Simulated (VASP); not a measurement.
# ScGa3 (Pm-3m) in VASP: single point with PBEsol

Aim: the single point of ScGa3 with PBEsol.

All numbers are computed with VASP 6.6.1; they aren't measurements. Logs are shortened: lines on timing, memory, paths and dates and some standing lists are left out, and cuts for length are marked.

### Step 1. The cell of the first run

It takes space group Pm-3m (No. 221, cubic). Conventional cell: a = 4.095 Å, b = 4.095 Å, c = 4.095 Å, α = 90.00°, β = 90.00°, γ = 90.00°. Sc (site symmetry m-3m) has 12 Ga at 2.90 Å within 3.8 Å. Ga (site symmetry 4/mmm) has 4 Sc at 2.90 Å and 8 Ga at 2.90 Å within 3.8 Å.

### Step 2. Single point, PBEsol

File INCAR:

```
SYSTEM = ScGa3
PREC = Accurate ; ENCUT = 520
EDIFF = 1E-7 ; ISMEAR = 1
SIGMA = 0.1 ; LREAL = .False.
LASPH = .True. ; NELM = 60
ALGO = Normal ; ISIF = 2
LWAVE = .False. ; LCHARG = .False.
GGA = PS ; NBANDS = 33
```

File KPOINTS:

```
regular mesh
0
Gamma
  5 5 5
  0 0 0
```

File POSCAR:

```
ScGa3
1.0
    4.0950000000      0.0000000000      0.0000000000
    0.0000000000      4.0950000000      0.0000000000
    0.0000000000      0.0000000000      4.0950000000
Sc Ga
1 3
Direct
    0.0000000000      0.0000000000      0.0000000000
    0.0000000000      0.5000000000      0.5000000000
    0.5000000000      0.0000000000      0.5000000000
    0.5000000000      0.5000000000      0.0000000000
```

Potentials or basis: VASP PAW PBE potentials, release 64 (Sc_sv, Ga_d).

Launch:

```console
$ cat potpaw_PBE.64/Sc_sv/POTCAR potpaw_PBE.64/Ga_d/POTCAR > POTCAR
$ mpirun -np 1 vasp_std > vasp.out
```

OUTCAR:

```text
SYSTEM = ScGa3
   PREC = Accurate
   ENCUT = 520
   EDIFF = 1E-7
   ISMEAR = 1
   LREAL = .False.
   LASPH = .True.
   NELM = 60
   ISIF = 2
   GGA = PS

 ion  position               nearest neighbor table
   1  0.000  0.000  0.000-   2 2.90   3 2.90   4 2.90   2 2.90   3 2.90   2 2.90   4 2.90   2 2.90
                             3 2.90   4 2.90   3 2.90   4 2.90
   2  0.000  0.500  0.500-   1 2.90   3 2.90   4 2.90   1 2.90   4 2.90   1 2.90   3 2.90   1 2.90
                             3 2.90   4 2.90   4 2.90   3 2.90
   3  0.500  0.000  0.500-   1 2.90   2 2.90   4 2.90   1 2.90   4 2.90   2 2.90   4 2.90   4 2.90
                             1 2.90   2 2.90   1 2.90   2 2.90
   4  0.500  0.500  0.000-   1 2.90   2 2.90   3 2.90   2 2.90   3 2.90   1 2.90   3 2.90   3 2.90
                             1 2.90   2 2.90   2 2.90   1 2.90

  LATTYP: Found a simple cubic cell.
 ALAT       =     4.0950000000

  Lattice vectors:

 A1 = (   4.0950000000,   0.0000000000,   0.0000000000)
 A2 = (   0.0000000000,   4.0950000000,   0.0000000000)
 A3 = (   0.0000000000,   0.0000000000,   4.0950000000)

Analysis of symmetry for initial positions (statically):
=====================================================================
 Subroutine PRICEL returns:
 Original cell was already a primitive cell.

 Routine SETGRP: Setting up the symmetry group for a
 simple cubic supercell.

 Subroutine GETGRP returns: Found 48 space group operations
 (whereof 48 operations were pure point group operations)
 out of a pool of 48 trial point group operations.

The static configuration has the point symmetry O_h .

Analysis of symmetry for dynamics (positions and initial velocities):
=====================================================================
 Subroutine PRICEL returns:
 Original cell was already a primitive cell.

 Routine SETGRP: Setting up the symmetry group for a
 simple cubic supercell.

 Subroutine GETGRP returns: Found 48 space group operations
 (whereof 48 operations were pure point group operations)
 out of a pool of 48 trial point group operations.

The dynamic configuration has the point symmetry O_h .

 Subroutine INISYM returns: Found 48 space group operations
 (whereof 48 operations are pure point group operations),
 and found     1 'primitive' translations

----------------------------------------------------------------------------------------

                                     Primitive cell

  volume of cell :      68.6692

  direct lattice vectors                    reciprocal lattice vectors
     4.095000000  0.000000000  0.000000000     0.244200244  0.000000000  0.000000000
     0.000000000  4.095000000  0.000000000     0.000000000  0.244200244  0.000000000
     0.000000000  0.000000000  4.095000000     0.000000000  0.000000000  0.244200244

  length of vectors
     4.095000000  4.095000000  4.095000000     0.244200244  0.244200244  0.244200244

  position of ions in fractional coordinates (direct lattice)
     0.000000000  0.000000000  0.000000000
     0.000000000  0.500000000  0.500000000
     0.500000000  0.000000000  0.500000000
     0.500000000  0.500000000  0.000000000

  ion indices of the primitive-cell ions
   primitive index   ion index
                 1           1
                 2           2
                 3           3
                 4           4

----------------------------------------------------------------------------------------

 KPOINTS: regular mesh

Automatic generation of k-mesh.
 Grid dimensions read from file:
 generate k-points for:    5    5    5

 Generating k-lattice:

  Cartesian coordinates                     Fractional coordinates (reciprocal lattice)
     0.048840049  0.000000000  0.000000000     0.200000000  0.000000000  0.000000000
     0.000000000  0.048840049  0.000000000     0.000000000  0.200000000  0.000000000
     0.000000000  0.000000000  0.048840049     0.000000000  0.000000000  0.200000000

  Length of vectors
     0.048840049  0.048840049  0.048840049

  Shift w.r.t. Gamma in fractional coordinates (k-lattice)
     0.000000000  0.000000000  0.000000000

 Subroutine IBZKPT returns following result:
 ===========================================

 Found     10 irreducible k-points:

 Following reciprocal coordinates:
            Coordinates               Weight
  0.000000  0.000000  0.000000      1.000000
  0.200000  0.000000  0.000000      6.000000
  0.400000  0.000000  0.000000      6.000000
  0.200000  0.200000  0.000000     12.000000
  0.400000  0.200000  0.000000     24.000000
  0.400000  0.400000  0.000000     12.000000
  0.200000  0.200000  0.200000      8.000000
  0.400000  0.200000  0.200000     24.000000
  0.400000  0.400000  0.200000     24.000000
  0.400000  0.400000  0.400000      8.000000
   k-points           NKPTS =     10   k-points in BZ     NKDIM =     10   number of bands    NBANDS=     33
   number of dos      NEDOS =    301   number of ions     NIONS =      4
   total plane-waves  NPLWV =  27000
   dimension x,y,z NGX =    30 NGY =   30 NGZ =   30
   dimension x,y,z NGXF=    60 NGYF=   60 NGZF=   60
   ions per type =               1   3
   NGX,Y,Z   is equivalent  to a cutoff of  12.18, 12.18, 12.18 a.u.
   NGXF,Y,Z  is equivalent  to a cutoff of  24.36, 24.36, 24.36 a.u.
 SYSTEM =  ScGa3
   PREC   = accura    normal or accurate (medium, high low for compatibility)
   ISTART =      0    job   : 0-new  1-cont  2-samecut
   ICHARG =      2    charge: 1-file 2-atom 10-const
   ISPIN  =      1    spin polarized calculation?
   LNONCOLLINEAR =      F non collinear calculations
   LSORBIT =      F    spin-orbit coupling
   LASPH  =      T    aspherical Exc in radial PAW
   ENCUT  =  520.0 eV  38.22 Ry    6.18 a.u.   7.61  7.61  7.61*2*pi/ulx,y,z
   NELM   =     60;   NELMIN=  2; NELMDL= -5     # of ELM steps
   EDIFF  = 0.1E-06   stopping-criterion for ELM
   LREAL  =      F    real-space projection
   EDIFFG = 0.1E-05   stopping-criterion for IOM
   NSW    =      0    number of steps for IOM
   IBRION =     -1    ionic relax: 0-MD 1-quasi-New 2-CG
   NFREE  =      0    steps in history (QN), initial steepest desc. (CG)
   ISIF   =      2    stress and relaxation
   ISYM   =      2    0-nonsym 1-usesym 2-fastsym
   POTIM  = 0.5000    time-step for ionic-motion
   TEBEG  =    0.0;   TEEND  =   0.0 temperature during run
   PSTRESS=    0.0 pullay stress
   NELECT =      50.0000    total number of electrons
   NUPDOWN=      -1.0000    fix difference up-down
   EMIN   =  10.00;   EMAX   =-10.00  energy-range for DOS
   EFERMI =   0.00;   METHOD = LEGACY
   ISMEAR =     1;   SIGMA  =   0.10  broadening in eV -4-tet -1-fermi 0-gaus
   EFERMI_NEDOS =   21; number of points for ismear=-14 and -15
   IALGO  =     38    algorithm
   IMIX   =      4    mixing-type and parameters
     AMIX     =   0.40;   BMIX     =  1.00
     AMIX_MAG =   1.60;   BMIX_MAG =  1.00
  volume/ion in A,a.u.               =      17.17       115.85
  Fermi-wavevector in a.u.,A,eV,Ry     =   1.472802  2.783192 29.513005  2.169145
  Thomas-Fermi vector in A             =   2.587772
   LORBIT       =      0    0 simple, 1 ext, 2 COOP (PROOUT), +10 PAW based schemes
   GGA     = PS    functional components
   LHFCALC =     F    Hartree Fock is set to
   AEXX    =    0.0000 exact exchange contribution
   IVDW    =     0    specifies the selected vdW correction
   LEPSILON=     F    determine dielectric tensor
   LRPA    =     F    only Hartree local field effects (RPA)
 non-spin polarized calculation
 Methfessel and Paxton  Order N= 1 SIGMA  =   0.10
  energy-cutoff  :      520.00
  volume of cell :       68.67
 maximum number of plane-waves:      1863
   NGX = 15   NGY = 15   NGZ = 15

 number of electron      50.0000070 magnetization

 Free energy of the ion-electron system (eV)
  ---------------------------------------------------
  ext. energy  EPLUGINS =         0.00000000
  ---------------------------------------------------
  free energy    TOTEN  =       -18.86381467 eV

  energy without entropy =      -18.86122029  energy(sigma->0) =      -18.86294988

 E-fermi :   6.3225     XC(G=0): -11.6257

 val. band max:        5.9903606055   @ k =   0.4000   0.4000   0.0000
 cond. band min:       6.3735666552   @ k =   0.2000   0.2000   0.0000
 fundamental gap:      0.3832060497
 Fermi energy:         6.3225357409

 k-point     1 :       0.0000    0.0000    0.0000
  band No.  band energies     occupation
      1     -42.8255      2.00000
      2     -21.5962      2.00000
      3     -21.5962      2.00000
      4     -21.5962      2.00000
      5      -8.7819      2.00000
      6      -8.7617      2.00000
[... 25 lines left out ...]
     32      11.2675      0.00000
     33      11.2675      0.00000

 k-point     2 :       0.2000    0.0000    0.0000
  band No.  band energies     occupation
      1     -42.8251      2.00000
      2     -21.6076      2.00000
      3     -21.5958      2.00000
      4     -21.5958      2.00000
      5      -8.7520      2.00000
      6      -8.7493      2.00000
[... 25 lines left out ...]
     32      11.4617      0.00000
     33      11.4625      0.00000

 k-point     3 :       0.4000    0.0000    0.0000
  band No.  band energies     occupation
      1     -42.8243      2.00000
      2     -21.6260      2.00000
      3     -21.5951      2.00000
      4     -21.5951      2.00000
      5      -8.7345      2.00000
      6      -8.6816      2.00000
[... 25 lines left out ...]
     32      10.4866      0.00000
     33      10.6121      0.00000

 k-point     4 :       0.2000    0.2000    0.0000
  band No.  band energies     occupation
      1     -42.8246      2.00000
      2     -21.6076      2.00000
      3     -21.6058      2.00000
      4     -21.5953      2.00000
      5      -8.7295      2.00000
      6      -8.7276      2.00000
[... 169 lines left out ...]
     32      11.2268      0.00000
     33      11.9325      0.00000

 k-point     9 :       0.4000    0.4000    0.2000
  band No.  band energies     occupation
      1     -42.8229      2.00000
      2     -21.6203      2.00000
      3     -21.6195      2.00000
      4     -21.6027      2.00000
      5      -8.6782      2.00000
      6      -8.6408      2.00000
[... 25 lines left out ...]
     32      11.3042      0.00000
     33      12.4030      0.00000

 k-point    10 :       0.4000    0.4000    0.4000
  band No.  band energies     occupation
      1     -42.8222      2.00000
      2     -21.6178      2.00000
      3     -21.6168      2.00000
      4     -21.6168      2.00000
      5      -8.6896      2.00000
      6      -8.6653      2.00000
[... 25 lines left out ...]
     32      10.3537      0.00000
     33      15.1326      0.00000

------------------------ aborting loop because EDIFF is reached ----------------------------------------

  FORCE on cell =-STRESS in cart. coord.  units (eV):
  Direction    XX          YY          ZZ          XY          YZ          ZX
  --------------------------------------------------------------------------------------
  -------------------------------------------------------------------------------------
  Total       -1.2540507     -1.2540507     -1.2540507     -0.0000000     -0.0000000      0.0000000
  in kB      -29.2593007    -29.2593007    -29.2593007     -0.0000000     -0.0000000      0.0000000
  external PRESSURE =     -29.2593007 kB  Pullay stress =       0.0000000 kB

 VOLUME and BASIS-vectors are now :
 -----------------------------------------------------------------------------
  energy-cutoff  :      520.00
  volume of cell :       68.67
      direct lattice vectors                 reciprocal lattice vectors
     4.095000000  0.000000000  0.000000000     0.244200244  0.000000000  0.000000000
     0.000000000  4.095000000  0.000000000     0.000000000  0.244200244  0.000000000
     0.000000000  0.000000000  4.095000000     0.000000000  0.000000000  0.244200244

 POSITION                                       TOTAL-FORCE (eV/Angst)
 -----------------------------------------------------------------------------------
      0.00000      0.00000      0.00000         0.000000      0.000000      0.000000
      0.00000      2.04750      2.04750         0.000000      0.000000      0.000000
      2.04750      0.00000      2.04750         0.000000      0.000000      0.000000
      2.04750      2.04750      0.00000         0.000000      0.000000      0.000000
 -----------------------------------------------------------------------------------
    total drift:                                0.000000      0.000000     -0.000000

  FREE ENERGIE OF THE ION-ELECTRON SYSTEM (eV)
  ---------------------------------------------------
  free  energy   TOTEN  =       -18.8638146695 eV

  energy  without entropy=      -18.8612202899  energy(sigma->0) =      -18.86294988
```

It took 25 s on 1 thread of Intel Xeon Platinum 8259CL at 2.50GHz (Skylake/Cascade Lake), shared host; peak memory 0.17 GiB.

Results:

| Quantity | Value |
| --- | --- |
| Free energy | -18.8638 eV |
| Pressure | -2.9 GPa |
| Band gap on the k mesh | zero (bands 25 and 26 overlap by 2.41 eV) |

Levels at points of the mesh, in eV from the Fermi level:
| k point | band 22 | band 23 | band 24 | band 25 | band 26 | band 27 | band 28 | band 29 |
| --- | --- | --- | --- | --- | --- | --- | --- | --- |
| (0.00, 0.00, 0.00) | -3.21 | -1.97 | -1.97 | -1.97 | 1.68 | 1.68 | 1.68 | 3.01 |

Caveat: the PAW data sets were made with another functional, which shifts forces and pressure a little.
